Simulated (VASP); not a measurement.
CdHgSe2: equation of state with PBE

The system is CdHgSe2.

```xyz
4
Lattice="2.1813 1.2594 7.1166 -2.1813 1.2594 7.1166 0.0000 -2.5187 7.1166" Properties=species:S:1:pos:R:3 pbc="T T T"
Hg    0.0000    0.0000    0.0030
Cd    0.0000    0.0000   10.6679
Se    0.0000    0.0000   13.3308
Se    0.0000    0.0000    2.6857
```

The cell comes from a database or a generator and needn't be the stable form of this composition.

```json
{
  "Program": "VASP 6.6.1",
  "Task": "equation of state",
  "Functional": "PBE",
  "Potentials or basis": "VASP PAW PBE potentials, release 64 (Hg, Cd, Se)",
  "Cutoff": "520 eV",
  "k mesh": "7 × 7 × 7",
  "Occupations": "fermi-dirac, width 0.05 eV",
  "Spin": "no spin polarisation"
}
```

```yaml
Equilibrium_volume: 30.37 Å³/atom
Bulk_modulus_at_fixed_shape_and_positions: 44 GPa
Pressure_derivative_of_the_bulk_modulus: 4.9
```

Energy against volume, from the lowest point:
| volume (Å³/atom) | energy (meV/atom) |
| --- | --- |
| 27.565 | 42.57 |
| 28.152 | 25.55 |
| 28.738 | 13.26 |
| 29.325 | 5.20 |
| 29.911 | 0.92 |
| 30.498 | 0.00 |
| 31.084 | 2.09 |

All runs of the series together: 46 min on 1 thread of AMD EPYC 7R43 64-Core Processor (Zen 3), with other jobs on the host.

Caveat: the cell was scaled at fixed shape and fractional positions, which overstates the stiffness of a crystal with free parameters, most of all of layers and chains. The run has no spin-orbit coupling, so splittings on Hg are missing.
